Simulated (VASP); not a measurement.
Set up this calculation in VASP 6.6.1, as the native input.

* Task: single point
* Functional: PBE
* Potentials or basis: VASP PAW PBE potentials, release 64 (Ba_sv, Y_sv, O, Re)
* Cutoff: 520 eV
* k mesh: 3 × 3 × 3
* Occupations: methfessel-paxton, width 0.15 eV
* Spin: no spin polarisation
* Dipole correction: no
* Further INCAR settings: ALGO = Fast; EDIFF = 1e-06; NBANDS = 44

The structure of Ba2YReO5 (a cell with a defect) lies in POSCAR:

```
Ba2YReO5
1.0
    0.0000000000      4.1328480000      4.1328480000
    4.1328480000      0.0000000000      4.1328480000
    4.1328480000      4.1328480000      0.0000000000
Ba Y O Re
2 1 5 1
Direct
    0.2420030933      0.2653010708      0.2623166882
    0.7741352936      0.7344657970      0.7314884312
    0.5112675327      0.5002876951      0.4971097413
    0.7263418592      0.2423792261      0.2393079784
    0.2111053927      0.7581487391      0.7549930460
    0.7419734527      0.2272695487      0.7706604501
    0.3118331475     -0.0001567926      0.9965793564
    0.7415186815      0.7743418098      0.2235439097
    0.0074186130      0.0002453514     -0.0028389624
```

One way to write it, as run:

INCAR

```
SYSTEM = Ba2YReO5
  PREC = Accurate
  ENCUT = 520
  EDIFF = 1E-6
  ISMEAR = 1
  SIGMA = 0.15
  LREAL = .FALSE.
  LASPH = .TRUE.
  NELM = 100
  ALGO = Fast
  ISIF = 2
  LWAVE = .FALSE.
  LCHARG = .FALSE.
  GGA = PE
  NBANDS = 44
```

KPOINTS

```
regular mesh
0
G
  3 3 3
  0 0 0
```

Potentials or basis: VASP PAW PBE potentials, release 64 (Ba_sv, Y_sv, O, Re).

Command:

```console
$ cat potpaw_PBE.64/Ba_sv/POTCAR potpaw_PBE.64/Y_sv/POTCAR potpaw_PBE.64/O/POTCAR potpaw_PBE.64/Re/POTCAR > POTCAR
$ mpirun -np 1 vasp_std > vasp.out
```

It gave:

```
Pressure               : 10.2 GPa
Largest force          : 0.321 eV/Å
Band gap on the k mesh : 0.31 eV, indirect (least direct gap 0.32 eV)
```

Caveat: the k mesh is coarse (spacing up to 0.44 Å⁻¹), so the values aren't converged; spin-orbit coupling is left out, which moves the levels of the heavy elements.

Run time: 7.5 min on 1 thread of Intel(R) Xeon(R) 6975P-C (Granite Rapids), on a shared host, peak memory 0.4 GiB.
